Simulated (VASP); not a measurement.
# ScCuO2 (R-3m) in VASP: a series of runs, part 2 of 2

VASP 6.6.1. Earlier steps stand in the parts before.

### Step 3. Single point, LDA

File INCAR:

```
SYSTEM = ScCuO2
PREC     = Accurate       ! precision mode
ENCUT    = 700            ! plane-wave cutoff, eV
EDIFF    = 1E-6           ! SCF threshold, eV
ISMEAR   = 0              ! smearing method
SIGMA    = 0.05           ! smearing width, eV
LREAL    = .FALSE.        ! projectors in reciprocal space
LASPH    = .TRUE.         ! aspherical terms in the spheres
NELM     = 100            ! most SCF steps
ALGO     = Normal         ! electronic algorithm
ISIF     = 2              ! what is computed and relaxed
LWAVE    = .FALSE.        ! write WAVECAR
LCHARG   = .FALSE.        ! write CHGCAR
GGA      = CA             ! functional
ADDGRID  = .FALSE.
```

File KPOINTS:

```
regular mesh
0
G
  5 5 5
  0 0 0
```

File POSCAR:

```
ScCuO2
1.0
    1.6077500000      0.9282348953      5.6963333333
   -1.6077500000      0.9282348953      5.6963333333
    0.0000000000     -1.8564697906      5.6963333333
Cu Sc O
1 1 2
Direct
    0.0000000000      0.0000000000      0.0000000000
    0.5000000000      0.5000000000      0.5000000000
    0.8948000000      0.8948000000      0.8948000000
    0.1052000000      0.1052000000      0.1052000000
```

Potentials or basis: VASP PAW LDA potentials, release 64 (Cu, Sc_sv, O_h).

The run is started by

```sh
$ cat potpaw_LDA.64/Cu/POTCAR potpaw_LDA.64/Sc_sv/POTCAR potpaw_LDA.64/O_h/POTCAR > POTCAR
$ mpirun -np 1 vasp_std > vasp.out
```

OUTCAR:

```text
SYSTEM = ScCuO2
   PREC = Accurate
   ENCUT = 700
   EDIFF = 1E-6
   ISMEAR = 0
   LREAL = .FALSE.
   LASPH = .TRUE.
   NELM = 100
   ISIF = 2
   GGA = CA

 Found     19 irreducible k-points:

 Following reciprocal coordinates:
            Coordinates               Weight
  0.000000  0.000000  0.000000      1.000000
  0.200000  0.000000  0.000000      6.000000
  0.400000  0.000000  0.000000      6.000000
  0.200000  0.200000  0.000000      6.000000
  0.400000  0.200000  0.000000     12.000000
 -0.400000  0.200000 -0.000000     12.000000
   k-points           NKPTS =     19   k-points in BZ     NKDIM =     19   number of bands    NBANDS=     21
   number of dos      NEDOS =    301   number of ions     NIONS =      4
   total plane-waves  NPLWV = 157464
   dimension x,y,z NGX =    54 NGY =   54 NGZ =   54
   dimension x,y,z NGXF=   108 NGYF=  108 NGZF=  108
   ions per type =               1   1   2
   NGX,Y,Z   is equivalent  to a cutoff of  14.98, 14.98, 14.98 a.u.
   NGXF,Y,Z  is equivalent  to a cutoff of  29.97, 29.97, 29.97 a.u.
 SYSTEM =  ScCuO2
   PREC   = accura    normal or accurate (medium, high low for compatibility)
   ISTART =      0    job   : 0-new  1-cont  2-samecut
   ICHARG =      2    charge: 1-file 2-atom 10-const
   ISPIN  =      1    spin polarized calculation?
   LNONCOLLINEAR =      F non collinear calculations
   LSORBIT =      F    spin-orbit coupling
   LASPH  =      T    aspherical Exc in radial PAW
   ENCUT  =  700.0 eV  51.45 Ry    7.17 a.u.  12.92 12.92 12.92*2*pi/ulx,y,z
   NELM   =    100;   NELMIN=  2; NELMDL= -5     # of ELM steps
   EDIFF  = 0.1E-05   stopping-criterion for ELM
   LREAL  =      F    real-space projection
   EDIFFG = 0.1E-04   stopping-criterion for IOM
   NSW    =      0    number of steps for IOM
   IBRION =     -1    ionic relax: 0-MD 1-quasi-New 2-CG
   NFREE  =      0    steps in history (QN), initial steepest desc. (CG)
   ISIF   =      2    stress and relaxation
   ISYM   =      2    0-nonsym 1-usesym 2-fastsym
   POTIM  = 0.5000    time-step for ionic-motion
   TEBEG  =    0.0;   TEEND  =   0.0 temperature during run
   PSTRESS=    0.0 pullay stress
   NELECT =      34.0000    total number of electrons
   NUPDOWN=      -1.0000    fix difference up-down
   EMIN   =  10.00;   EMAX   =-10.00  energy-range for DOS
   EFERMI =   0.00;   METHOD = LEGACY
   ISMEAR =     0;   SIGMA  =   0.05  broadening in eV -4-tet -1-fermi 0-gaus
   EFERMI_NEDOS =   21; number of points for ismear=-14 and -15
   IALGO  =     38    algorithm
   IMIX   =      4    mixing-type and parameters
     AMIX     =   0.40;   BMIX     =  1.00
     AMIX_MAG =   1.60;   BMIX_MAG =  1.00
  volume/ion in A,a.u.               =      12.75        86.05
  Fermi-wavevector in a.u.,A,eV,Ry     =   1.430079  2.702458 27.825639  2.045127
  Thomas-Fermi vector in A             =   2.549963
   LORBIT       =      0    0 simple, 1 ext, 2 COOP (PROOUT), +10 PAW based schemes
   GGA     = CA    functional components
   LHFCALC =     F    Hartree Fock is set to
   AEXX    =    0.0000 exact exchange contribution
   IVDW    =     0    specifies the selected vdW correction
   LEPSILON=     F    determine dielectric tensor
   LRPA    =     F    only Hartree local field effects (RPA)
 non-spin polarized calculation
 Gauss-broadening in eV      SIGMA  =   0.05
  energy-cutoff  :      700.00
  volume of cell :       51.01
 maximum number of plane-waves:      2161
 NGX is ok and might be reduce to    54
   NGX = 25   NGY = 25   NGZ = 25

 number of electron      34.0000000 magnetization

 Free energy of the ion-electron system (eV)
  ---------------------------------------------------
  ext. energy  EPLUGINS =         0.00000000
  ---------------------------------------------------
  free energy    TOTEN  =       -32.53208499 eV

  energy without entropy =      -32.53208499  energy(sigma->0) =      -32.53208499

 E-fermi :   3.9865     XC(G=0): -11.2559

 val. band max:        3.6951832498   @ k =  -0.4000   0.2000  -0.0000
 cond. band min:       5.9509999072   @ k =  -0.4000   0.2000   0.2000
 fundamental gap:      2.2558166574
 Fermi energy:         3.9865143366

 k-point     1 :       0.0000    0.0000    0.0000
  band No.  band energies     occupation
      1     -44.4387      2.00000
      2     -23.5718      2.00000
      3     -23.2171      2.00000
      4     -23.2171      2.00000
      5     -14.6591      2.00000
      6     -13.3712      2.00000
[... 13 lines left out ...]
     20       6.9912      0.00000
     21       7.8673      0.00000

 k-point     2 :       0.2000    0.0000    0.0000
  band No.  band energies     occupation
      1     -44.4161      2.00000
      2     -23.5174      2.00000
      3     -23.4397      2.00000
      4     -23.2551      2.00000
      5     -14.3101      2.00000
      6     -13.5258      2.00000
[... 13 lines left out ...]
     20       7.4714      0.00000
     21       7.8772      0.00000

 k-point     3 :       0.4000    0.0000    0.0000
  band No.  band energies     occupation
      1     -44.3792      2.00000
      2     -23.7883      2.00000
      3     -23.4109      2.00000
      4     -23.3158      2.00000
      5     -13.9127      2.00000
      6     -13.6173      2.00000
[... 13 lines left out ...]
     20       8.0514      0.00000
     21       8.0729      0.00000

 k-point     4 :       0.2000    0.2000    0.0000
  band No.  band energies     occupation
      1     -44.4161      2.00000
      2     -23.5173      2.00000
      3     -23.4398      2.00000
      4     -23.2551      2.00000
      5     -14.3086      2.00000
      6     -13.5289      2.00000
[... 13 lines left out ...]
     20       7.4482      0.00000
     21       7.8043      0.00000

 k-point     5 :       0.4000    0.2000    0.0000
  band No.  band energies     occupation
      1     -44.3863      2.00000
      2     -23.6613      2.00000
      3     -23.4458      2.00000
      4     -23.3580      2.00000
      5     -13.9114      2.00000
      6     -13.6695      2.00000
[... 13 lines left out ...]
     20       7.5406      0.00000
     21       8.0833      0.00000

 k-point     6 :      -0.4000    0.2000   -0.0000
  band No.  band energies     occupation
      1     -44.3678      2.00000
      2     -23.7592      2.00000
      3     -23.4725      2.00000
      4     -23.3837      2.00000
      5     -13.8036      2.00000
      6     -13.6161      2.00000
[... 13 lines left out ...]
     20       7.8074      0.00000
     21       8.7101      0.00000

 [... further k-points ...]

------------------------ aborting loop because EDIFF is reached ----------------------------------------

  FORCE on cell =-STRESS in cart. coord.  units (eV):
  Direction    XX          YY          ZZ          XY          YZ          ZX
  --------------------------------------------------------------------------------------
  -------------------------------------------------------------------------------------
  Total       -4.7430998     -4.7430998     -4.7571985     -0.0000000      0.0000000     -0.0000000
  in kB     -148.9874858   -148.9874858   -149.4303445     -0.0000000      0.0000000     -0.0000000
  external PRESSURE =    -149.1351053 kB  Pullay stress =       0.0000000 kB

 VOLUME and BASIS-vectors are now :
 -----------------------------------------------------------------------------
  energy-cutoff  :      700.00
  volume of cell :       51.01
      direct lattice vectors                 reciprocal lattice vectors
     1.607750000  0.928234895  5.696333333     0.310993625  0.179552253  0.058517175
    -1.607750000  0.928234895  5.696333333    -0.310993625  0.179552253  0.058517175
     0.000000000 -1.856469791  5.696333333     0.000000000 -0.359104506  0.058517175

 POSITION                                       TOTAL-FORCE (eV/Angst)
 -----------------------------------------------------------------------------------
      0.00000      0.00000      0.00000         0.000000     -0.000000      0.000000
      0.00000      0.00000      8.54450         0.000000     -0.000000      0.000000
      0.00000      0.00000     15.29124         0.000000      0.000000     -0.678735
      0.00000      0.00000      1.79776         0.000000     -0.000000      0.678735
 -----------------------------------------------------------------------------------
    total drift:                                0.000000      0.000000     -0.000000

  FREE ENERGIE OF THE ION-ELECTRON SYSTEM (eV)
  ---------------------------------------------------
  free  energy   TOTEN  =       -32.5320849869 eV

  energy  without entropy=      -32.5320849869  energy(sigma->0) =      -32.53208499
```

Run time: 94 s. Hardware: 1 thread of Intel Xeon Platinum 8559C (Emerald Rapids), shared host; peak memory 0.32 GiB.

The run converged, but a check on its numbers failed (symmetry, net force, bounds or a known fault of this set-up), so they aren't taken as properties of the crystal.

Caveat: the k mesh is coarse (spacing up to 0.46 Å⁻¹), so the values aren't converged; the cutoff lies under the usual one of these potentials, so the numbers hold a large basis-set error; an odd mesh through Γ misses points on the zone boundary, where band edges often lie.

### Step 4. Single point, LDA

INCAR, as its differences from that of step 3:

```diff
@@ -2,3 +2,3 @@
 PREC     = Accurate       ! precision mode
-ENCUT    = 700            ! plane-wave cutoff, eV
+ENCUT    = 1100           ! plane-wave cutoff, eV
 EDIFF    = 1E-6           ! SCF threshold, eV
```

File KPOINTS:

```
regular mesh
0
G
  4 4 4
  0 0 0
```

POSCAR is that of step 3.

Potentials or basis: VASP PAW LDA potentials, release 64 (Cu, Sc_sv, O_h).

The run is started by

```sh
$ cat potpaw_LDA.64/Cu/POTCAR potpaw_LDA.64/Sc_sv/POTCAR potpaw_LDA.64/O_h/POTCAR > POTCAR
$ mpirun -np 1 vasp_std > vasp.out
```

OUTCAR:

```text
SYSTEM = ScCuO2
   PREC = Accurate
   ENCUT = 1100
   EDIFF = 1E-6
   ISMEAR = 0
   LREAL = .FALSE.
   LASPH = .TRUE.
   NELM = 100
   ISIF = 2
   GGA = CA

 Found     13 irreducible k-points:

 Following reciprocal coordinates:
            Coordinates               Weight
  0.000000  0.000000  0.000000      1.000000
  0.250000  0.000000  0.000000      6.000000
  0.500000  0.000000  0.000000      3.000000
  0.250000  0.250000  0.000000      6.000000
  0.500000  0.250000  0.000000     12.000000
 -0.250000  0.250000  0.000000      6.000000
[... 224 lines left out ...]
  Direction    XX          YY          ZZ          XY          YZ          ZX
  --------------------------------------------------------------------------------------
  -------------------------------------------------------------------------------------
  Total       -2.0239569     -2.0239569     -2.2040577      0.0000000     -0.0000000      0.0000000
  in kB      -63.5753546    -63.5753546    -69.2325770      0.0000000     -0.0000000      0.0000000
  external PRESSURE =     -65.4610954 kB  Pullay stress =       0.0000000 kB

 VOLUME and BASIS-vectors are now :
 -----------------------------------------------------------------------------
  energy-cutoff  :     1100.00
  volume of cell :       51.01
      direct lattice vectors                 reciprocal lattice vectors
     1.607750000  0.928234895  5.696333333     0.310993625  0.179552253  0.058517175
    -1.607750000  0.928234895  5.696333333    -0.310993625  0.179552253  0.058517175
     0.000000000 -1.856469791  5.696333333     0.000000000 -0.359104506  0.058517175

 POSITION                                       TOTAL-FORCE (eV/Angst)
 -----------------------------------------------------------------------------------
      0.00000      0.00000      0.00000         0.000000     -0.000000      0.000000
      0.00000      0.00000      8.54450         0.000000     -0.000000      0.000000
      0.00000      0.00000     15.29124         0.000000      0.000000     -0.685057
      0.00000      0.00000      1.79776         0.000000      0.000000      0.685057
 -----------------------------------------------------------------------------------
    total drift:                                0.000000      0.000000     -0.000000

  FREE ENERGIE OF THE ION-ELECTRON SYSTEM (eV)
  ---------------------------------------------------
  free  energy   TOTEN  =       -32.5704735932 eV

  energy  without entropy=      -32.5704735932  energy(sigma->0) =      -32.57047359
```

It took 2.9 min on 1 thread of Intel Xeon Platinum 8559C (Emerald Rapids), shared host; peak memory 0.5 GiB.

These settings aren't checked as converged: the numbers below hold their error.

What came out:

```yaml
Free_energy: -32.5705 eV
Pressure: -6.5 GPa
Largest_force: 0.685 eV/Å
Band_gap_on_the_k_mesh: 2.09 eV, direct
```

Caveat: the k mesh is coarse (spacing up to 0.57 Å⁻¹), so the values aren't converged.

### Step 5. Single point, LDA

INCAR, as its differences from that of step 4:

```diff
@@ -2,3 +2,3 @@
 PREC     = Accurate       ! precision mode
-ENCUT    = 1100           ! plane-wave cutoff, eV
+ENCUT    = 800            ! plane-wave cutoff, eV
 EDIFF    = 1E-6           ! SCF threshold, eV
```

File KPOINTS:

```
regular mesh
0
G
  5 5 5
  0 0 0
```

POSCAR is that of step 4.

The run is started by

```sh
$ cat potpaw_LDA.64/Cu/POTCAR potpaw_LDA.64/Sc_sv/POTCAR potpaw_LDA.64/O_h/POTCAR > POTCAR
$ mpirun -np 1 vasp_std > vasp.out
```

Run time: 1.8 min. Hardware: 1 thread of Intel Xeon Platinum 8559C (Emerald Rapids), shared host; peak memory 0.35 GiB.

These settings aren't checked as converged: the numbers below hold their error.

What came out:

* Free energy: -32.5738 eV
* Largest force: 0.689 eV/Å
* Band gap on the k mesh: 2.26 eV, indirect (least direct gap 2.48 eV)

Caveat: the k mesh is coarse (spacing up to 0.46 Å⁻¹), so the values aren't converged; the cutoff is under 1.25 times the usual one of these potentials, so pressure, stress and relaxed cells hold a basis-set (Pulay) error; an odd mesh through Γ misses points on the zone boundary, where band edges often lie.

### Step 6. For comparison

An earlier run on the cell as given: functional PBE; potentials or basis VASP PAW PBE potentials, release 64 (Cu, Sc_sv, O); cutoff 520 eV; k mesh 10 × 10 × 10; occupations fermi-dirac, width 0.05 eV; no spin polarisation.

* Pressure: 3.9 GPa
* Largest force: 0.931 eV/Å
* Band gap on the k mesh: 2.12 eV, direct
